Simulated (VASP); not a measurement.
# LaAl2BRu2 (P4/mmm) in VASP: notebook

Runs on LaAl2BRu2. Level: r2SCAN. Tasks: single point.

Program: VASP 6.6.1. These are calculated values, not measurements. Logs are shortened: lines on timing, memory, paths and dates and some standing lists are left out, and cuts for length are marked.

## Step 1: The cell of the first run

It takes space group P4/mmm (No. 123, tetragonal). Conventional cell: a = 4.214 Å, b = 4.214 Å, c = 5.680 Å, α = 90.00°, β = 90.00°, γ = 90.00°. Within 3.7 Å of La (site symmetry 4/mmm) lie 2 B at 2.84 Å and 8 Al at 3.30 Å and 8 Ru at 3.54 Å. Within 3.4 Å of Al (site symmetry 4mm) lie 4 Ru at 2.54 Å and 2 Al at 2.83 to 2.85 Å and 4 La at 3.30 Å and 4 B at 3.30 Å. B (site symmetry 4/mmm) has 4 Ru at 2.11 Å and 2 La at 2.84 Å within 2.9 Å. Ru (site symmetry mmm) has 2 B at 2.11 Å and 4 Al at 2.54 Å within 2.8 Å.

## Step 2: Single point, r2SCAN

POSCAR

```
LaAl2BRu2
1.0
    4.2137028607      0.0000000000      0.0000000000
    0.0000000000      4.2137028607      0.0000000000
    0.0000000000      0.0000000000      5.6803409886
La Al B Ru
1 2 1 2
Direct
    0.0000000000      0.0000000000      0.5000000000
    0.5000000000      0.5000000000      0.2506372858
    0.5000000000      0.5000000000      0.7493627142
    0.0000000000      0.0000000000      0.0000000000
    0.0000000000      0.5000000000      0.0000000000
    0.5000000000      0.0000000000      0.0000000000
```

INCAR.step1

```
SYSTEM = LaAl2BRu2
ALGO     = Normal         ! electronic algorithm
EDIFF    = 1E-4           ! SCF threshold, eV
ENCUT    = 520            ! plane-wave cutoff, eV
GGA      = PE             ! functional
ISMEAR   = -1             ! smearing method
LASPH    = .TRUE.         ! aspherical terms in the spheres
LCHARG   = .FALSE.        ! write CHGCAR
LREAL    = .FALSE.        ! projectors in reciprocal space
LWAVE    = .TRUE.         ! write WAVECAR
NBANDS   = 33             ! bands
NELM     = 100            ! most SCF steps
PREC     = Accurate       ! precision mode
SIGMA    = 0.1            ! smearing width, eV
```

INCAR.step2

```
SYSTEM = LaAl2BRu2
ALGO     = Normal         ! electronic algorithm
EDIFF    = 1E-6           ! SCF threshold, eV
ENCUT    = 520            ! plane-wave cutoff, eV
ISIF     = 2              ! what is computed and relaxed
ISMEAR   = -1             ! smearing method
ISTART   = 1            
LASPH    = .TRUE.         ! aspherical terms in the spheres
LCHARG   = .FALSE.        ! write CHGCAR
LMIXTAU  = .TRUE.       
LREAL    = .FALSE.        ! projectors in reciprocal space
LWAVE    = .FALSE.        ! write WAVECAR
METAGGA  = R2SCAN         ! meta-GGA
NBANDS   = 33             ! bands
NELM     = 100            ! most SCF steps
PREC     = Accurate       ! precision mode
SIGMA    = 0.1            ! smearing width, eV
```

KPOINTS

```
k-points
0
G
  8 8 6
  0 0 0
```

Potentials or basis: VASP PAW PBE potentials, release 64 (La, Al, B, Ru_pv).

Launch:

```bash
$ cat potpaw_PBE.64/La/POTCAR potpaw_PBE.64/Al/POTCAR potpaw_PBE.64/B/POTCAR potpaw_PBE.64/Ru_pv/POTCAR > POTCAR
$ cp INCAR.step1 INCAR
$ mpirun -np 1 vasp_std > vasp.out
$ cp INCAR.step2 INCAR
$ mpirun -np 1 vasp_std > vasp.out
```

OUTCAR:

```text
SYSTEM = LaAl2BRu2
   EDIFF = 1E-6
   ENCUT = 520
   ISIF = 2
   ISMEAR = -1
   ISTART = 1
   LASPH = .TRUE.
   LREAL = .FALSE.
   METAGGA = R2SCAN
   NELM = 100
   PREC = Accurate

 ion  position               nearest neighbor table
   1  0.000  0.000  0.500-   4 2.84   4 2.84   2 3.30   3 3.30   2 3.30   3 3.30   2 3.30   3 3.30
                             2 3.30   3 3.30
   2  0.500  0.500  0.251-   5 2.54   6 2.54   6 2.54   5 2.54   3 2.83   3 2.85   1 3.30   1 3.30
                             1 3.30   1 3.30
   3  0.500  0.500  0.749-   5 2.54   6 2.54   6 2.54   5 2.54   2 2.83   2 2.85   1 3.30   1 3.30
                             1 3.30   1 3.30
   4  0.000  0.000  0.000-   5 2.11   6 2.11   5 2.11   6 2.11   1 2.84   1 2.84
   5  0.000  0.500  0.000-   4 2.11   4 2.11   2 2.54   3 2.54   2 2.54   3 2.54   6 2.98   6 2.98
                             6 2.98   6 2.98
   6  0.500  0.000  0.000-   4 2.11   4 2.11   2 2.54   2 2.54   3 2.54   3 2.54   5 2.98   5 2.98
                             5 2.98   5 2.98

  LATTYP: Found a simple tetragonal cell.
 ALAT       =     4.2137028607
 C/A-ratio  =     1.3480639657

  Lattice vectors:

 A1 = (   4.2137028607,   0.0000000000,   0.0000000000)
 A2 = (   0.0000000000,   4.2137028607,   0.0000000000)
 A3 = (   0.0000000000,   0.0000000000,   5.6803409886)

Analysis of symmetry for initial positions (statically):
=====================================================================
 Subroutine PRICEL returns:
 Original cell was already a primitive cell.

 Routine SETGRP: Setting up the symmetry group for a
 simple tetragonal supercell.

 Subroutine GETGRP returns: Found 16 space group operations
 (whereof 16 operations were pure point group operations)
 out of a pool of 16 trial point group operations.

The static configuration has the point symmetry D_4h.

Analysis of symmetry for dynamics (positions and initial velocities):
=====================================================================
 Subroutine PRICEL returns:
 Original cell was already a primitive cell.

 Routine SETGRP: Setting up the symmetry group for a
 simple tetragonal supercell.

 Subroutine GETGRP returns: Found 16 space group operations
 (whereof 16 operations were pure point group operations)
 out of a pool of 16 trial point group operations.

The dynamic configuration has the point symmetry D_4h.

 Subroutine INISYM returns: Found 16 space group operations
 (whereof 16 operations are pure point group operations),
 and found     1 'primitive' translations

----------------------------------------------------------------------------------------

                                     Primitive cell

  volume of cell :     100.8561

  direct lattice vectors                    reciprocal lattice vectors
     4.213702861  0.000000000  0.000000000     0.237320958  0.000000000  0.000000000
     0.000000000  4.213702861  0.000000000     0.000000000  0.237320958  0.000000000
     0.000000000  0.000000000  5.680340989     0.000000000  0.000000000  0.176045769

  length of vectors
     4.213702861  4.213702861  5.680340989     0.237320958  0.237320958  0.176045769

  position of ions in fractional coordinates (direct lattice)
     0.000000000  0.000000000  0.500000000
     0.500000000  0.500000000  0.250637286
     0.500000000  0.500000000  0.749362714
     0.000000000  0.000000000  0.000000000
     0.000000000  0.500000000  0.000000000
     0.500000000  0.000000000  0.000000000

  ion indices of the primitive-cell ions
   primitive index   ion index
                 1           1
                 2           2
                 3           3
                 4           4
                 5           5
                 6           6

----------------------------------------------------------------------------------------

 KPOINTS: k-points

Automatic generation of k-mesh.
 Grid dimensions read from file:
 generate k-points for:    8    8    6

 Generating k-lattice:

  Cartesian coordinates                     Fractional coordinates (reciprocal lattice)
     0.029665120  0.000000000  0.000000000     0.125000000  0.000000000  0.000000000
     0.000000000  0.029665120  0.000000000     0.000000000  0.125000000  0.000000000
     0.000000000  0.000000000  0.029340962     0.000000000  0.000000000  0.166666667

  Length of vectors
     0.029665120  0.029665120  0.029340962

  Shift w.r.t. Gamma in fractional coordinates (k-lattice)
     0.000000000  0.000000000  0.000000000

 Subroutine IBZKPT returns following result:
 ===========================================

 Found     60 irreducible k-points:

 Following reciprocal coordinates:
            Coordinates               Weight
  0.000000  0.000000  0.000000      1.000000
  0.125000  0.000000  0.000000      4.000000
  0.250000  0.000000  0.000000      4.000000
  0.375000  0.000000  0.000000      4.000000
  0.500000  0.000000  0.000000      2.000000
  0.125000  0.125000  0.000000      4.000000
[... 40 lines left out ...]
   IMIX   =      4    mixing-type and parameters
     AMIX     =   0.40;   BMIX     =  1.00
     AMIX_MAG =   1.60;   BMIX_MAG =  1.00
  volume/ion in A,a.u.               =      16.81       113.44
  Fermi-wavevector in a.u.,A,eV,Ry     =   1.278168  2.415387 22.228010  1.633713
  Thomas-Fermi vector in A             =   2.410726
   LORBIT       =      0    0 simple, 1 ext, 2 COOP (PROOUT), +10 PAW based schemes
   METAGGA = R2SCAN    functional components
   LHFCALC =     F    Hartree Fock is set to
   AEXX    =    0.0000 exact exchange contribution
   IVDW    =     0    specifies the selected vdW correction
   LEPSILON=     F    determine dielectric tensor
   LRPA    =     F    only Hartree local field effects (RPA)
 non-spin polarized calculation
  energy-cutoff  :      520.00
  volume of cell :      100.86
 maximum number of plane-waves:      2740
 NGX is ok and might be reduce to    32
   NGX = 15   NGY = 15   NGZ = 21

 number of electron      47.9999994 magnetization

 Free energy of the ion-electron system (eV)
  ---------------------------------------------------
  ext. energy  EPLUGINS =         0.00000000
  ---------------------------------------------------
  free energy    TOTEN  =      -105.60131906 eV

  energy without entropy =     -105.53137627  energy(sigma->0) =     -105.56634766

 E-fermi :   9.0290     XC(G=0): -12.1043

 val. band max:        9.0158760961   @ k =   0.5000   0.0000   0.0000
 cond. band min:       9.0470148469   @ k =   0.2500   0.0000   0.3333
 fundamental gap:      0.0311387509
 Fermi energy:         9.0290115375

 k-point     1 :       0.0000    0.0000    0.0000
  band No.  band energies     occupation
      1     -35.0026      2.00000
      2     -35.0026      2.00000
      3     -34.7262      2.00000
      4     -34.7262      2.00000
      5     -34.5598      2.00000
      6     -34.5105      2.00000
[... 25 lines left out ...]
     32      12.1427      0.00000
     33      12.1427      0.00000

 k-point     2 :       0.1250    0.0000    0.0000
  band No.  band energies     occupation
      1     -34.9967      2.00000
      2     -34.9966      2.00000
      3     -34.7330      2.00000
      4     -34.7324      2.00000
      5     -34.5579      2.00000
      6     -34.5123      2.00000
[... 25 lines left out ...]
     32      12.1074      0.00000
     33      12.1787      0.00000

 k-point     3 :       0.2500    0.0000    0.0000
  band No.  band energies     occupation
      1     -34.9809      2.00000
      2     -34.9807      2.00000
      3     -34.7508      2.00000
      4     -34.7486      2.00000
      5     -34.5523      2.00000
      6     -34.5174      2.00000
[... 25 lines left out ...]
     32      12.0048      0.00000
     33      12.2221      0.00000

 k-point     4 :       0.3750    0.0000    0.0000
  band No.  band energies     occupation
      1     -34.9623      2.00000
      2     -34.9623      2.00000
      3     -34.7716      2.00000
      4     -34.7674      2.00000
      5     -34.5441      2.00000
      6     -34.5253      2.00000
[... 673 lines left out ...]
     32      11.9712      0.00000
     33      12.1341      0.00000

 k-point    23 :       0.3750    0.1250    0.1667
  band No.  band energies     occupation
      1     -35.0095      2.00000
      2     -34.9122      2.00000
      3     -34.8170      2.00000
      4     -34.7249      2.00000
      5     -34.5434      2.00000
      6     -34.5259      2.00000
[... 25 lines left out ...]
     32      11.9503      0.00000
     33      12.1132      0.00000

 k-point    24 :       0.5000    0.1250    0.1667
  band No.  band energies     occupation
      1     -35.0061      2.00000
      2     -34.9002      2.00000
      3     -34.8287      2.00000
      4     -34.7295      2.00000
      5     -34.5346      2.00000
      6     -34.5345      2.00000
[... 25 lines left out ...]
     32      11.9465      0.00000
     33      12.1077      0.00000

 [... further k-points ...]
[... 5 lines left out ...]
  --------------------------------------------------------------------------------------
  -------------------------------------------------------------------------------------
  Total        0.0414080      0.0414080     -0.1017975      0.0000000      0.0000000      0.0000000
  in kB        0.6577979      0.6577979     -1.6171326      0.0000000      0.0000000      0.0000000
  external PRESSURE =      -0.1005123 kB  Pullay stress =       0.0000000 kB

 VOLUME and BASIS-vectors are now :
 -----------------------------------------------------------------------------
  energy-cutoff  :      520.00
  volume of cell :      100.86
      direct lattice vectors                 reciprocal lattice vectors
     4.213702861  0.000000000  0.000000000     0.237320958  0.000000000  0.000000000
     0.000000000  4.213702861  0.000000000     0.000000000  0.237320958  0.000000000
     0.000000000  0.000000000  5.680340989     0.000000000  0.000000000  0.176045769

 POSITION                                       TOTAL-FORCE (eV/Angst)
 -----------------------------------------------------------------------------------
      0.00000      0.00000      2.84017         0.000000     -0.000000      0.000000
      2.10685      2.10685      1.42371         0.000000      0.000000      0.010176
      2.10685      2.10685      4.25664        -0.000000     -0.000000     -0.010176
      0.00000      0.00000      0.00000         0.000000     -0.000000      0.000000
      0.00000      2.10685      0.00000         0.000000     -0.000000      0.000000
      2.10685      0.00000      0.00000         0.000000     -0.000000      0.000000
 -----------------------------------------------------------------------------------
    total drift:                                0.000000      0.000000     -0.000000

  FREE ENERGIE OF THE ION-ELECTRON SYSTEM (eV)
  ---------------------------------------------------
  free  energy   TOTEN  =      -105.6013190556 eV

  energy  without entropy=     -105.5313762653  energy(sigma->0) =     -105.56634766
```

It took 4 min on 1 thread of Intel Xeon 6975P-C (Granite Rapids), shared host; peak memory 0.37 GiB.

What came out:

```yaml
Free_energy: -105.6013 eV
Pressure: 0.0 GPa
Largest_force: 0.010 eV/Å
Band_gap_on_the_k_mesh: zero (bands 24 and 25 overlap by 0.70 eV)
```

Forces on the atoms (eV/Å):
```
La   0.000  0.000  0.000
Al   0.000  0.000  0.010
Al   0.000  0.000 -0.010
B    0.000  0.000  0.000
Ru   0.000  0.000  0.000
Ru   0.000  0.000  0.000
```

Levels at points of the mesh, in eV from the Fermi level:
| k point | band 22 | band 23 | band 24 | band 25 | band 26 | band 27 |
| --- | --- | --- | --- | --- | --- | --- |
| (0.00, 0.00, 0.00) | -1.00 | -1.00 | -0.65 | 1.09 | 1.16 | 1.62 |
| (0.50, 0.00, 0.00) | -1.96 | -0.70 | -0.01 | 0.33 | 0.83 | 1.39 |
| (0.50, 0.50, 0.00) | -1.17 | -1.17 | -0.86 | -0.43 | 1.62 | 1.62 |
| (0.00, 0.00, 0.50) | -0.96 | -0.96 | -0.56 | -0.24 | 1.16 | 2.37 |
| (0.50, 0.00, 0.50) | -1.66 | -1.61 | -1.55 | 1.12 | 1.77 | 2.17 |
| (0.50, 0.50, 0.50) | -0.88 | -0.45 | -0.28 | -0.28 | 1.54 | 1.54 |

Caveat: the PAW data sets were made with another functional, which shifts forces and pressure a little; spin-orbit coupling is left out, which moves the levels of the heavy elements.

## Step 3: Single point, r2SCAN

POSCAR

```
LaAl2BRu2
1.0
    4.2137028600      0.0000000000      0.0000000000
    0.0000000000      4.2137028600      0.0000000000
    0.0000000000      0.0000000000      5.6803409900
La Al B Ru
1 2 1 2
Direct
    0.0000000000      0.0000000000      0.5000000000
    0.5000000000      0.5000000000      0.2506372900
    0.5000000000      0.5000000000      0.7493627100
    0.0000000000      0.0000000000      0.0000000000
    0.0000000000      0.5000000000      0.0000000000
    0.5000000000      0.0000000000      0.0000000000
```

INCAR.step1

```
SYSTEM = LaAl2BRu2
PREC     = Accurate       ! precision mode
ENCUT    = 520            ! plane-wave cutoff, eV
ISMEAR   = -1             ! smearing method
SIGMA    = 0.1            ! smearing width, eV
LREAL    = .FALSE.        ! projectors in reciprocal space
LASPH    = .TRUE.         ! aspherical terms in the spheres
NELM     = 80             ! most SCF steps
NBANDS   = 33             ! bands
GGA      = PE             ! functional
ALGO     = Normal         ! electronic algorithm
EDIFF    = 1E-4           ! SCF threshold, eV
LWAVE    = .TRUE.         ! write WAVECAR
LCHARG   = .FALSE.        ! write CHGCAR
```

INCAR.step2

```
SYSTEM = LaAl2BRu2
PREC     = Accurate       ! precision mode
ENCUT    = 520            ! plane-wave cutoff, eV
EDIFF    = 1E-6           ! SCF threshold, eV
ISMEAR   = -1             ! smearing method
SIGMA    = 0.1            ! smearing width, eV
LREAL    = .FALSE.        ! projectors in reciprocal space
LASPH    = .TRUE.         ! aspherical terms in the spheres
NELM     = 80             ! most SCF steps
ALGO     = Normal         ! electronic algorithm
ISIF     = 2              ! what is computed and relaxed
LWAVE    = .FALSE.        ! write WAVECAR
LCHARG   = .FALSE.        ! write CHGCAR
METAGGA  = R2SCAN         ! meta-GGA
LMIXTAU  = .TRUE.       
NBANDS   = 33             ! bands
ISTART   = 1
```

KPOINTS

```
Automatic mesh
0
G
  8 8 6
  0 0 0
```

Potentials or basis: VASP PAW PBE potentials, release 64 (La, Al, B, Ru_pv).

Launch:

```bash
$ cat potpaw_PBE.64/La/POTCAR potpaw_PBE.64/Al/POTCAR potpaw_PBE.64/B/POTCAR potpaw_PBE.64/Ru_pv/POTCAR > POTCAR
$ cp INCAR.step1 INCAR
$ mpirun -np 1 vasp_std > vasp.out
$ cp INCAR.step2 INCAR
$ mpirun -np 1 vasp_std > vasp.out
```

Run time: 4.1 min. Hardware: 1 thread of Intel Xeon 6975P-C (Granite Rapids), shared host; peak memory 0.37 GiB.

Results (log left out):

```
Free energy            : -105.6013 eV
Pressure               : 0.0 GPa
Largest force          : 0.010 eV/Å
Band gap on the k mesh : zero (bands 24 and 25 overlap by 0.70 eV)
```

Forces on the atoms (eV/Å):
```
La   0.000  0.000  0.000
Al   0.000  0.000  0.010
Al   0.000  0.000 -0.010
B    0.000  0.000  0.000
Ru   0.000  0.000  0.000
Ru   0.000  0.000  0.000
```

Stress tensor (GPa, compression positive):
```
 0.07  0.00  0.00
 0.00  0.07  0.00
 0.00  0.00 -0.16
```

Levels at points of the mesh, in eV from the Fermi level:
```tsv
k point	band 22	band 23	band 24	band 25	band 26	band 27
(0.00, 0.00, 0.00)	-1.00	-1.00	-0.65	1.09	1.16	1.62
(0.50, 0.00, 0.00)	-1.96	-0.70	-0.01	0.33	0.83	1.39
(0.50, 0.50, 0.00)	-1.17	-1.17	-0.86	-0.43	1.62	1.62
(0.00, 0.00, 0.50)	-0.96	-0.96	-0.56	-0.24	1.16	2.37
(0.50, 0.00, 0.50)	-1.66	-1.61	-1.55	1.12	1.77	2.17
(0.50, 0.50, 0.50)	-0.88	-0.45	-0.28	-0.28	1.54	1.54
```

Caveat: the PAW data sets were made with another functional, which shifts forces and pressure a little; spin-orbit coupling is left out, which moves the levels of the heavy elements.

## Step 4: Single point, r2SCAN

This run uses another cell than the first one, of 17.15 Å³/atom.

POSCAR

```
LaAl2BRu2
1.0
    4.2416089900      0.0000000000      0.0000000000
    0.0000000000      4.2416089900      0.0000000000
    0.0000000000      0.0000000000      5.7179602400
La Al B Ru
1 2 1 2
Direct
    0.0000000000      0.0000000000      0.5000000000
    0.5000000000      0.5000000000      0.2489982327
    0.5000000000      0.5000000000      0.7510017673
    0.0000000000      0.0000000000      0.0000000000
    0.0000000000      0.5000000000      0.0000000000
    0.5000000000      0.0000000000      0.0000000000
```

INCAR.step1

```
SYSTEM = LaAl2BRu2
  PREC = Accurate
  ENCUT = 520
  ISMEAR = -1
  SIGMA = 0.1
  LREAL = .False.
  LASPH = .True.
  NELM = 60
  NBANDS = 33
  GGA = PE
  ALGO = Normal
  EDIFF = 1E-4
  LWAVE = .True.
  LCHARG = .False.
```

INCAR.step2

```
SYSTEM = LaAl2BRu2
  PREC = Accurate
  ENCUT = 520
  EDIFF = 1E-7
  ISMEAR = -1
  SIGMA = 0.1
  LREAL = .False.
  LASPH = .True.
  NELM = 60
  ALGO = Normal
  ISIF = 2
  LWAVE = .False.
  LCHARG = .False.
  METAGGA = R2SCAN
  LMIXTAU = .True.
  NBANDS = 33
  ISTART = 1
```

KPOINTS

```
regular mesh
0
Gamma
  8 8 6
  0 0 0
```

Launch:

```bash
$ cat potpaw_PBE.64/La/POTCAR potpaw_PBE.64/Al/POTCAR potpaw_PBE.64/B/POTCAR potpaw_PBE.64/Ru_pv/POTCAR > POTCAR
$ cp INCAR.step1 INCAR
$ mpirun -np 1 vasp_std > vasp.out
$ cp INCAR.step2 INCAR
$ mpirun -np 1 vasp_std > vasp.out
```

Wall time 5.3 min (1 thread of Intel Xeon 6975P-C (Granite Rapids), shared host); peak memory 0.39 GiB.

The run converged. Its results:

| Property | Result |
| --- | --- |
| Free energy | -105.5838 eV |
| Pressure | -2.7 GPa |
| Largest force | 0.015 eV/Å |
| Band gap on the k mesh | zero (bands 24 and 25 overlap by 0.71 eV) |

Forces in eV/Å, atoms in the order of the input:
```
La   0.000  0.000  0.000
Al   0.000  0.000  0.015
Al   0.000  0.000 -0.015
B    0.000  0.000  0.000
Ru   0.000  0.000  0.000
Ru   0.000  0.000  0.000
```

Stress tensor (GPa, compression positive):
```
-2.99  0.00  0.00
 0.00 -2.99  0.00
 0.00  0.00 -2.19
```

Levels at points of the mesh, in eV from the Fermi level:
| k point | band 21 | band 22 | band 23 | band 24 | band 25 | band 26 | band 27 | band 28 |
| --- | --- | --- | --- | --- | --- | --- | --- | --- |
| (0.00, 0.00, 0.00) | -1.01 | -1.00 | -1.00 | -0.68 | 1.06 | 1.09 | 1.59 | 1.98 |
| (0.50, 0.00, 0.00) | -2.16 | -1.94 | -0.67 | -0.02 | 0.36 | 0.83 | 1.35 | 2.35 |
| (0.50, 0.50, 0.00) | -1.93 | -1.14 | -1.14 | -0.87 | -0.44 | 1.54 | 1.54 | 2.36 |
| (0.00, 0.00, 0.50) | -1.34 | -0.95 | -0.95 | -0.58 | -0.20 | 1.09 | 2.31 | 2.31 |
| (0.50, 0.00, 0.50) | -1.81 | -1.61 | -1.59 | -1.52 | 1.13 | 1.72 | 2.13 | 2.21 |
| (0.50, 0.50, 0.50) | -2.16 | -0.88 | -0.46 | -0.31 | -0.31 | 1.47 | 1.47 | 2.26 |

Caveat: the PAW data sets were made with another functional, which shifts forces and pressure a little; spin-orbit coupling is left out, which moves the levels of the heavy elements.

The gap in the log of VASP goes by the Fermi energy; the results here count the filled bands.